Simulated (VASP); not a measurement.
# GdPd3 (Pm-3m) in VASP: settings compared

Aim: see how the results for GdPd3 move with the level of theory and the settings. Levels: PBEsol, LDA, PBEsol+D3(BJ). Tasks: relaxation of cell and atoms.

Program: VASP 6.6.1. These are calculated values, not measurements. Logs are shortened: lines on timing, memory, paths and dates and some standing lists are left out, and cuts for length are marked.

## Step 1: The cell of the first run

It takes space group Pm-3m (No. 221, cubic). The conventional cell has a = 4.080 Å, b = 4.080 Å, c = 4.080 Å, α = 90.00°, β = 90.00°, γ = 90.00°. Gd (site symmetry m-3m) has 12 Pd at 2.88 Å within 3.8 Å. Pd (site symmetry 4/mmm) has 4 Gd at 2.88 Å and 8 Pd at 2.88 Å within 3.8 Å.

## Step 2: Relaxation of cell and atoms, PBEsol, collinear spin, ferromagnetic start

INCAR reads:

```
PREC = Accurate
ENCUT = 600
EDIFF = 1E-6
ISMEAR = -1
SIGMA = 0.1
LREAL = F
LASPH = T
NELM = 150
ALGO = Normal
ISIF = 3
LWAVE = F
LCHARG = F
ISPIN = 2
MAGMOM = 4.9 0 0 0
LORBIT = 11
LMAXMIX = 6
GGA = PS
IBRION = 2
NSW = 60
EDIFFG = -0.01
```

KPOINTS reads:

```
Automatic mesh
0
Gamma
  5 5 5
```

POSCAR reads:

```
GdPd3
1.0
    4.0800000000      0.0000000000      0.0000000000
    0.0000000000      4.0800000000      0.0000000000
    0.0000000000      0.0000000000      4.0800000000
Gd Pd
1 3
Direct
    0.0000000000      0.0000000000      0.0000000000
    0.0000000000      0.5000000000      0.5000000000
    0.5000000000      0.0000000000      0.5000000000
    0.5000000000      0.5000000000      0.0000000000
```

Potentials or basis: VASP PAW PBE potentials, release 64 (Gd, Pd).

Run with:

```sh
$ cat potpaw_PBE.64/Gd/POTCAR potpaw_PBE.64/Pd/POTCAR > POTCAR
$ mpirun -np 1 vasp_std > vasp.out
```

OUTCAR:

```text
PREC = Accurate
   ENCUT = 600
   EDIFF = 1E-6
   ISMEAR = -1
   LREAL = F
   LASPH = T
   NELM = 150
   ISIF = 3
   ISPIN = 2
   LORBIT = 11
   GGA = PS
   IBRION = 2
   NSW = 60
   EDIFFG = -0.01

 ion  position               nearest neighbor table
   1  0.000  0.000  0.000-   2 2.88   3 2.88   4 2.88   2 2.88   3 2.88   2 2.88   4 2.88   2 2.88
                             3 2.88   4 2.88   3 2.88   4 2.88
   2  0.000  0.500  0.500-   1 2.88   3 2.88   4 2.88   1 2.88   4 2.88   1 2.88   3 2.88   1 2.88
                             3 2.88   4 2.88   4 2.88   3 2.88
   3  0.500  0.000  0.500-   1 2.88   2 2.88   4 2.88   1 2.88   4 2.88   2 2.88   4 2.88   4 2.88
                             1 2.88   2 2.88   1 2.88   2 2.88
   4  0.500  0.500  0.000-   1 2.88   2 2.88   3 2.88   2 2.88   3 2.88   1 2.88   3 2.88   3 2.88
                             1 2.88   2 2.88   2 2.88   1 2.88

  LATTYP: Found a simple cubic cell.
 ALAT       =     4.0800000000

  Lattice vectors:

 A1 = (   4.0800000000,   0.0000000000,   0.0000000000)
 A2 = (   0.0000000000,   4.0800000000,   0.0000000000)
 A3 = (   0.0000000000,   0.0000000000,   4.0800000000)

Analysis of symmetry for initial positions (statically):
=====================================================================
 Subroutine PRICEL returns:
 Original cell was already a primitive cell.

 Routine SETGRP: Setting up the symmetry group for a
 simple cubic supercell.

 Subroutine GETGRP returns: Found 48 space group operations
 (whereof 48 operations were pure point group operations)
 out of a pool of 48 trial point group operations.

The static configuration has the point symmetry O_h .

Analysis of symmetry for dynamics (positions and initial velocities):
=====================================================================
 Subroutine PRICEL returns:
 Original cell was already a primitive cell.

 Routine SETGRP: Setting up the symmetry group for a
 simple cubic supercell.

 Subroutine GETGRP returns: Found 48 space group operations
 (whereof 48 operations were pure point group operations)
 out of a pool of 48 trial point group operations.

The dynamic configuration has the point symmetry O_h .

Analysis of structural, dynamic, and magnetic symmetry:
=====================================================================
 Subroutine PRICEL returns:
 Original cell was already a primitive cell.

 Routine SETGRP: Setting up the symmetry group for a
 simple cubic supercell.

 Subroutine GETGRP returns: Found 48 space group operations
 (whereof 48 operations were pure point group operations)
 out of a pool of 48 trial point group operations.

The overall configuration has the point symmetry O_h .

 Subroutine INISYM returns: Found 48 space group operations
 (whereof 48 operations are pure point group operations),
 and found     1 'primitive' translations

----------------------------------------------------------------------------------------

                                     Primitive cell

  volume of cell :      67.9173

  direct lattice vectors                    reciprocal lattice vectors
     4.080000000  0.000000000  0.000000000     0.245098039  0.000000000  0.000000000
     0.000000000  4.080000000  0.000000000     0.000000000  0.245098039  0.000000000
     0.000000000  0.000000000  4.080000000     0.000000000  0.000000000  0.245098039

  length of vectors
     4.080000000  4.080000000  4.080000000     0.245098039  0.245098039  0.245098039

  position of ions in fractional coordinates (direct lattice)
     0.000000000  0.000000000  0.000000000
     0.000000000  0.500000000  0.500000000
     0.500000000  0.000000000  0.500000000
     0.500000000  0.500000000  0.000000000

  ion indices of the primitive-cell ions
   primitive index   ion index
                 1           1
                 2           2
                 3           3
                 4           4

----------------------------------------------------------------------------------------

 KPOINTS: Automatic mesh

Automatic generation of k-mesh.
 Grid dimensions read from file:
 generate k-points for:    5    5    5

 Generating k-lattice:

  Cartesian coordinates                     Fractional coordinates (reciprocal lattice)
     0.049019608  0.000000000  0.000000000     0.200000000  0.000000000  0.000000000
     0.000000000  0.049019608  0.000000000     0.000000000  0.200000000  0.000000000
     0.000000000  0.000000000  0.049019608     0.000000000  0.000000000  0.200000000

  Length of vectors
     0.049019608  0.049019608  0.049019608

  Shift w.r.t. Gamma in fractional coordinates (k-lattice)
     0.000000000  0.000000000  0.000000000

 Subroutine IBZKPT returns following result:
 ===========================================

 Found     10 irreducible k-points:

 Following reciprocal coordinates:
            Coordinates               Weight
  0.000000  0.000000  0.000000      1.000000
  0.200000  0.000000  0.000000      6.000000
  0.400000  0.000000  0.000000      6.000000
  0.200000  0.200000  0.000000     12.000000
  0.400000  0.200000  0.000000     24.000000
  0.400000  0.400000  0.000000     12.000000
  0.200000  0.200000  0.200000      8.000000
  0.400000  0.200000  0.200000     24.000000
  0.400000  0.400000  0.200000     24.000000
  0.400000  0.400000  0.400000      8.000000
   k-points           NKPTS =     10   k-points in BZ     NKDIM =     10   number of bands    NBANDS=     30
   number of dos      NEDOS =    301   number of ions     NIONS =      4
   total plane-waves  NPLWV =  46656
   dimension x,y,z NGX =    36 NGY =   36 NGZ =   36
   dimension x,y,z NGXF=    72 NGYF=   72 NGZF=   72
   ions per type =               1   3
   NGX,Y,Z   is equivalent  to a cutoff of  14.67, 14.67, 14.67 a.u.
   NGXF,Y,Z  is equivalent  to a cutoff of  29.34, 29.34, 29.34 a.u.
 SYSTEM =  unknown system
   PREC   = accura    normal or accurate (medium, high low for compatibility)
   ISTART =      0    job   : 0-new  1-cont  2-samecut
   ICHARG =      2    charge: 1-file 2-atom 10-const
   ISPIN  =      2    spin polarized calculation?
   LNONCOLLINEAR =      F non collinear calculations
   LSORBIT =      F    spin-orbit coupling
   LASPH  =      T    aspherical Exc in radial PAW
   ENCUT  =  600.0 eV  44.10 Ry    6.64 a.u.   8.15  8.15  8.15*2*pi/ulx,y,z
   NELM   =    150;   NELMIN=  2; NELMDL= -5     # of ELM steps
   EDIFF  = 0.1E-05   stopping-criterion for ELM
   LREAL  =      F    real-space projection
   EDIFFG = -.1E-01   stopping-criterion for IOM
   NSW    =     60    number of steps for IOM
   IBRION =      2    ionic relax: 0-MD 1-quasi-New 2-CG
   NFREE  =      1    steps in history (QN), initial steepest desc. (CG)
   ISIF   =      3    stress and relaxation
   ISYM   =      2    0-nonsym 1-usesym 2-fastsym
   POTIM  = 0.5000    time-step for ionic-motion
   TEBEG  =    0.0;   TEEND  =   0.0 temperature during run
   PSTRESS=    0.0 pullay stress
   NELECT =      48.0000    total number of electrons
   NUPDOWN=      -1.0000    fix difference up-down
   EMIN   =  10.00;   EMAX   =-10.00  energy-range for DOS
   EFERMI =   0.00;   METHOD = LEGACY
   ISMEAR =    -1;   SIGMA  =   0.10  broadening in eV -4-tet -1-fermi 0-gaus
   EFERMI_NEDOS =   21; number of points for ismear=-14 and -15
   IALGO  =     38    algorithm
   IMIX   =      4    mixing-type and parameters
     AMIX     =   0.40;   BMIX     =  1.00
     AMIX_MAG =   1.60;   BMIX_MAG =  1.00
  volume/ion in A,a.u.               =      16.98       114.58
  Fermi-wavevector in a.u.,A,eV,Ry     =   1.458238  2.755670 28.932219  2.126458
  Thomas-Fermi vector in A             =   2.574946
   LORBIT       =     11    0 simple, 1 ext, 2 COOP (PROOUT), +10 PAW based schemes
   GGA     = PS    functional components
   LHFCALC =     F    Hartree Fock is set to
   AEXX    =    0.0000 exact exchange contribution
   IVDW    =     0    specifies the selected vdW correction
   LEPSILON=     F    determine dielectric tensor
   LRPA    =     F    only Hartree local field effects (RPA)
 conjugate gradient relaxation of ions
 spin polarized calculation
  energy-cutoff  :      600.00
  volume of cell :       67.92
 maximum number of plane-waves:      2301
 NGX is ok and might be reduce to    36
   NGX = 17   NGY = 17   NGZ = 17

--------------------------------------- Ionic step        1  -------------------------------------------

 number of electron      47.9999992 magnetization       7.1244898

 Free energy of the ion-electron system (eV)
  ---------------------------------------------------
  ext. energy  EPLUGINS =         0.00000000
  ---------------------------------------------------
  free energy    TOTEN  =       -33.35027314 eV

  energy without entropy =      -33.28237239  energy(sigma->0) =      -33.31632277

------------------------ aborting loop because EDIFF is reached ----------------------------------------

  FORCE on cell =-STRESS in cart. coord.  units (eV):
  Direction    XX          YY          ZZ          XY          YZ          ZX
  --------------------------------------------------------------------------------------
  -------------------------------------------------------------------------------------
  Total       -0.3826330     -0.3826330     -0.3826330      0.0000000      0.0000000     -0.0000000
  in kB       -9.0263578     -9.0263578     -9.0263578      0.0000000      0.0000000     -0.0000000
  external PRESSURE =      -9.0263578 kB  Pullay stress =       0.0000000 kB

 VOLUME and BASIS-vectors are now :
 -----------------------------------------------------------------------------
  energy-cutoff  :      600.00
  volume of cell :       67.92
      direct lattice vectors                 reciprocal lattice vectors
     4.080000000  0.000000000  0.000000000     0.245098039  0.000000000  0.000000000
     0.000000000  4.080000000  0.000000000     0.000000000  0.245098039  0.000000000
     0.000000000  0.000000000  4.080000000     0.000000000  0.000000000  0.245098039
[... 39 lines left out ...]
 POSITION                                       TOTAL-FORCE (eV/Angst)
 -----------------------------------------------------------------------------------
      0.00000      0.00000      0.00000        -0.000000     -0.000000      0.000000
      0.00000      2.03059      2.03059         0.000000     -0.000000      0.000000
      2.03059      0.00000      2.03059        -0.000000      0.000000      0.000000
      2.03059      2.03059     -0.00000        -0.000000     -0.000000      0.000000
 -----------------------------------------------------------------------------------
    total drift:                                0.000000      0.000000      0.000000

  FREE ENERGIE OF THE ION-ELECTRON SYSTEM (eV)
  ---------------------------------------------------
  free  energy   TOTEN  =       -33.3497299544 eV

  energy  without entropy=      -33.2829505361  energy(sigma->0) =      -33.31634025

--------------------------------------- Ionic step        3  -------------------------------------------

 number of electron      47.9999993 magnetization       7.1244166

 Free energy of the ion-electron system (eV)
  ---------------------------------------------------
  ext. energy  EPLUGINS =         0.00000000
  ---------------------------------------------------
  free energy    TOTEN  =       -33.35149588 eV

  energy without entropy =      -33.28409970  energy(sigma->0) =      -33.31779779

 E-fermi :   7.6226     XC(G=0): -12.8359

 val. band max:        7.6211046820   @ k =   0.4000   0.0000   0.0000
 cond. band min:       7.8400261026   @ k =   0.4000   0.4000   0.2000
 fundamental gap:      0.2189214206
 Fermi energy:         7.6226344239

 spin component 1

 k-point     1 :       0.0000    0.0000    0.0000
  band No.  band energies     occupation
      1     -36.3084      1.00000
      2     -13.7593      1.00000
      3     -13.7593      1.00000
      4     -13.7593      1.00000
      5       1.2884      1.00000
      6       2.7043      1.00000
[... 319 lines left out ...]
     29       9.8553      0.00000
     30       9.8553      0.00000
 Fermi energy:         7.6226344239

 spin component 2

 k-point     1 :       0.0000    0.0000    0.0000
  band No.  band energies     occupation
      1     -33.2088      1.00000
      2     -11.5857      1.00000
      3     -11.5857      1.00000
      4     -11.5857      1.00000
      5       1.4780      1.00000
      6       2.8260      1.00000
[... 341 lines left out ...]
 POSITION                                       TOTAL-FORCE (eV/Angst)
 -----------------------------------------------------------------------------------
      0.00000      0.00000      0.00000        -0.000000     -0.000000      0.000000
      0.00000      2.03573      2.03573         0.000000     -0.000000      0.000000
      2.03573      0.00000      2.03573        -0.000000      0.000000      0.000000
      2.03573      2.03573     -0.00000        -0.000000     -0.000000      0.000000
 -----------------------------------------------------------------------------------
    total drift:                                0.000000      0.000000      0.000000

  FREE ENERGIE OF THE ION-ELECTRON SYSTEM (eV)
  ---------------------------------------------------
  free  energy   TOTEN  =       -33.3514958817 eV

  energy  without entropy=      -33.2840996978  energy(sigma->0) =      -33.31779779

 reached required accuracy - stopping structural energy minimisation

 total charge

# of ion       s       p       d       f       tot
--------------------------------------------------
    1        2.069   5.592   0.604   7.024  15.288
    2        0.510   0.406   8.568   0.000   9.484
    3        0.510   0.406   8.568   0.000   9.484
    4        0.510   0.406   8.568   0.000   9.484
--------------------------------------------------
tot          3.600   6.809  26.309   7.024  43.742

 magnetization (x)

# of ion       s       p       d       f       tot
--------------------------------------------------
    1        0.006  -0.062   0.071   6.794   6.809
    2        0.001   0.016   0.003   0.000   0.020
    3        0.001   0.016   0.003   0.000   0.020
    4        0.001   0.016   0.003   0.000   0.020
--------------------------------------------------
tot          0.009  -0.015   0.081   6.794   6.869
```

It took 2.3 min on 1 thread of Intel Xeon 6975P-C (Granite Rapids), shared host; peak memory 0.28 GiB.

What came out:

```yaml
Free_energy: -33.3515 eV
Relaxed_volume: 16.87 Å³/atom
Relaxed_cell: a = 4.071 Å, b = 4.071 Å, c = 4.071 Å, α = 90.00°, β = 90.00°, γ = 90.00°
Space_group_after_relaxing_to_0.1_Å: Pm-3m (No. 221)
Energy_gained_by_relaxing: 0.3 meV/atom
Ionic_steps: 3
Pressure_after_relaxing: 0.0 GPa
Net_moment: 7.12 μB per cell
Site_moments: Gd +6.81; Pd +0.02 μB
Valence_electrons_inside_the_program's_atomic_spheres: Gd 15.29; Pd 9.48
```

The path:
```tsv
step	energy change (eV)	largest force (eV/Å)	pressure (GPa)	volume (Å³)
1	0.0000	0.0000	-0.90	67.92
2	0.0005	0.0000	1.11	66.98
3	-0.0012	0.0000	0.00	67.49
```

Final structure:
```
CELL_PARAMETERS angstrom
4.07145 0.00000 0.00000
0.00000 4.07145 0.00000
0.00000 0.00000 4.07145
ATOMIC_POSITIONS crystal
Gd 0.00000 0.00000 0.00000
Pd 0.00000 0.50000 0.50000
Pd 0.50000 0.00000 0.50000
Pd 0.50000 0.50000 0.00000
```

Caveat: the PAW data sets were made with another functional, which shifts forces and pressure a little; spin-orbit coupling is left out, which moves the levels of the heavy elements; semilocal functionals describe open f shells poorly, which spoils levels, moments and volumes. The state reached can hang on the start; a lower one may exist.

## Step 3: Relaxation of cell and atoms, LDA, collinear spin, ferromagnetic start

INCAR reads:

```
SYSTEM = GdPd3
  ALGO = Normal
  EDIFF = 1E-7
  EDIFFG = -0.01
  ENCUT = 600
  GGA = CA
  IBRION = 2
  ISIF = 3
  ISMEAR = -1
  ISPIN = 2
  LASPH = .True.
  LCHARG = .False.
  LMAXMIX = 6
  LORBIT = 11
  LREAL = .False.
  LWAVE = .False.
  MAGMOM = 4.9 0 0 0
  NELM = 150
  NSW = 60
  PREC = Accurate
  SIGMA = 0.1
```

KPOINTS reads:

```
k-points
0
Gamma
  5 5 5
  0 0 0
```

POSCAR is that of step 2.

Potentials or basis: VASP PAW PBE potentials, release 64 (Gd, Pd).

Run with:

```sh
$ cat potpaw_PBE.64/Gd/POTCAR potpaw_PBE.64/Pd/POTCAR > POTCAR
$ mpirun -np 1 vasp_std > vasp.out
```

It took 4.2 min on 1 thread of Intel Xeon 6975P-C (Granite Rapids), shared host; peak memory 0.24 GiB.

The run converged. Its results:

* Free energy: -34.7731 eV
* Relaxed volume: 16.41 Å³/atom
* Relaxed cell: a = 4.034 Å, b = 4.034 Å, c = 4.034 Å, α = 90.00°, β = 90.00°, γ = 90.00°
* Space group after relaxing (to 0.1 Å): Pm-3m (No. 221)
* Energy gained by relaxing: 9.4 meV/atom
* Ionic steps: 4
* Pressure after relaxing: 0.0 GPa
* Net moment: 7.11 μB per cell
* Site moments: Gd +6.79; Pd +0.03 μB
* Valence electrons inside the program's atomic spheres: Gd 15.32; Pd 9.53

Step by step:
```
step  energy change (eV)  largest force (eV/Å)  pressure (GPa)  volume (Å³)
   1              0.0000                0.0000           -5.27        67.92
   2              0.0419                0.0000            8.70        62.57
   3             -0.0374                0.0000           -0.11        65.67
   4             -0.0374                0.0000            0.01        65.63
```

Final structure:
```cif
data_structure
_symmetry_space_group_name_H-M 'P 1'
_symmetry_Int_Tables_number 1
_cell_length_a 4.0337
_cell_length_b 4.0337
_cell_length_c 4.0337
_cell_angle_alpha 90.000
_cell_angle_beta 90.000
_cell_angle_gamma 90.000
_cell_volume 65.63
loop_
_atom_site_label
_atom_site_type_symbol
_atom_site_fract_x
_atom_site_fract_y
_atom_site_fract_z
_atom_site_occupancy
Gd1 Gd 0.00000 0.00000 0.00000 1
Pd1 Pd 0.00000 0.50000 0.50000 1
Pd2 Pd 0.50000 0.00000 0.50000 1
Pd3 Pd 0.50000 0.50000 0.00000 1
```

Levels at points of the mesh, in eV from the Fermi level:
Spin up:
| k point | band 23 | band 24 | band 25 | band 26 | band 27 | band 28 | band 29 | band 30 |
| --- | --- | --- | --- | --- | --- | --- | --- | --- |
| (0.00, 0.00, 0.00) | -1.02 | -0.48 | 0.00 | 0.00 | 0.00 | 3.84 | 3.84 | 4.00 |
Spin down:
```csv
k point,band 17,band 18,band 19,band 20,band 21,band 22,band 23,band 24
"(0.00, 0.00, 0.00)",-0.47,0.01,0.01,0.01,1.42,1.42,1.42,1.45
```

Caveat: the PAW data sets were made with another functional, which shifts forces and pressure a little; spin-orbit coupling is left out, which moves the levels of the heavy elements; semilocal functionals describe open f shells poorly, which spoils levels, moments and volumes.

[end of part 1 of 2]
